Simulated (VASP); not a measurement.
An input for VASP 6.6.1 (HoHg):

The input run.py:

```python
from ase.calculators.vasp import Vasp
from ase.eos import EquationOfState
from ase.io import Trajectory
from ase.io import read
from ase.units import GPa

atoms = read('HoHg.xyz')
atoms.set_initial_magnetic_moments([[0.0, 0.0, 0.0], [4.0, 0.0, 0.0]])
calc = Vasp(
    directory='calc',
    xc='pbe',
    pp='PBE',
    setups='recommended',
    prec='High',
    encut=700,
    ediff=1e-06,
    ismear=-1,
    sigma=0.1,
    lreal=False,
    lasph=True,
    nelm=150,
    algo='Fast',
    isif=2,
    lwave=False,
    lcharg=False,
    lorbit=11,
    lsorbit=True,
    gga_compat=False,
    lorbmom=True,
    lmaxmix=6,
    ivdw=202,
    kpts=[2, 2, 2],
    gamma=True,
)
atoms.calc = calc
cell = atoms.cell.copy()
volumes, energies = [], []
traj = Trajectory('eos.traj', 'w')
for x in [0.94, 0.96, 0.98, 1.0, 1.02, 1.04, 1.06]:
    atoms.set_cell(cell * x ** (1 / 3), scale_atoms=True)
    volumes.append(atoms.get_volume())
    energies.append(atoms.get_potential_energy())
    traj.write(atoms)
    print(f'{x:5.2f} {volumes[-1]:12.5f} {energies[-1]:14.6f}')

v0, e0, B = EquationOfState(volumes, energies, eos='vinet').fit()
print(f'V0 = {v0:.4f} A^3, E0 = {e0:.6f} eV, B = {B / GPa:.2f} GPa')
```

File HoHg.xyz:

```xyz
2
Lattice="3.6460000000 0.0000000000 0.0000000000 0.0000000000 3.6460000000 0.0000000000 0.0000000000 0.0000000000 3.6460000000" Properties=species:S:1:pos:R:3 pbc="T T T"
Hg    -0.1231582340     -0.0931334240      0.0990618200
Ho     1.7583053760      1.7941455560      1.6821951260
```

Potentials or basis: VASP PAW PBE potentials, release 64 (Hg, Ho_3), 4f in core.

Launch:

```sh
$ python run.py
```

Problem. What does the program do with it?

Solution. The run stopped without a result. It printed:

Output:

```text
Traceback (most recent call last):
  ...
ase.calculators.calculator.CalculationFailed: vasp in <dir> returned an error: 1 stderr is in vasp.out
```

OUTCAR:

```text
ENCUT = 700.000000
   EDIFF = 1.00e-06
   GGA = PE
   PREC = High
   ISIF = 2
   ISMEAR = -1
   LORBIT = 11
   NELM = 150
   IVDW = 202
   LASPH = .TRUE.
   LSORBIT = .TRUE.
   LREAL = .FALSE.
   ISPIN = 2
```

Among its messages:

```text
Error: missing parameters C6 for the following elements: Ho. Use flag VDW_C6 or VDW_C6au to define C6 for each atomic type in POSCAR! ---->  I REFUSE TO CONTINUE WITH THIS SICK JOB ... BYE!!! <----
```

Timing: the VASP run behind this (2 atoms in its input) lasted 2.1 s of wall time on one MPI rank of AMD EPYC 9R45 (Zen 5). The host was shared, so the time is rough.
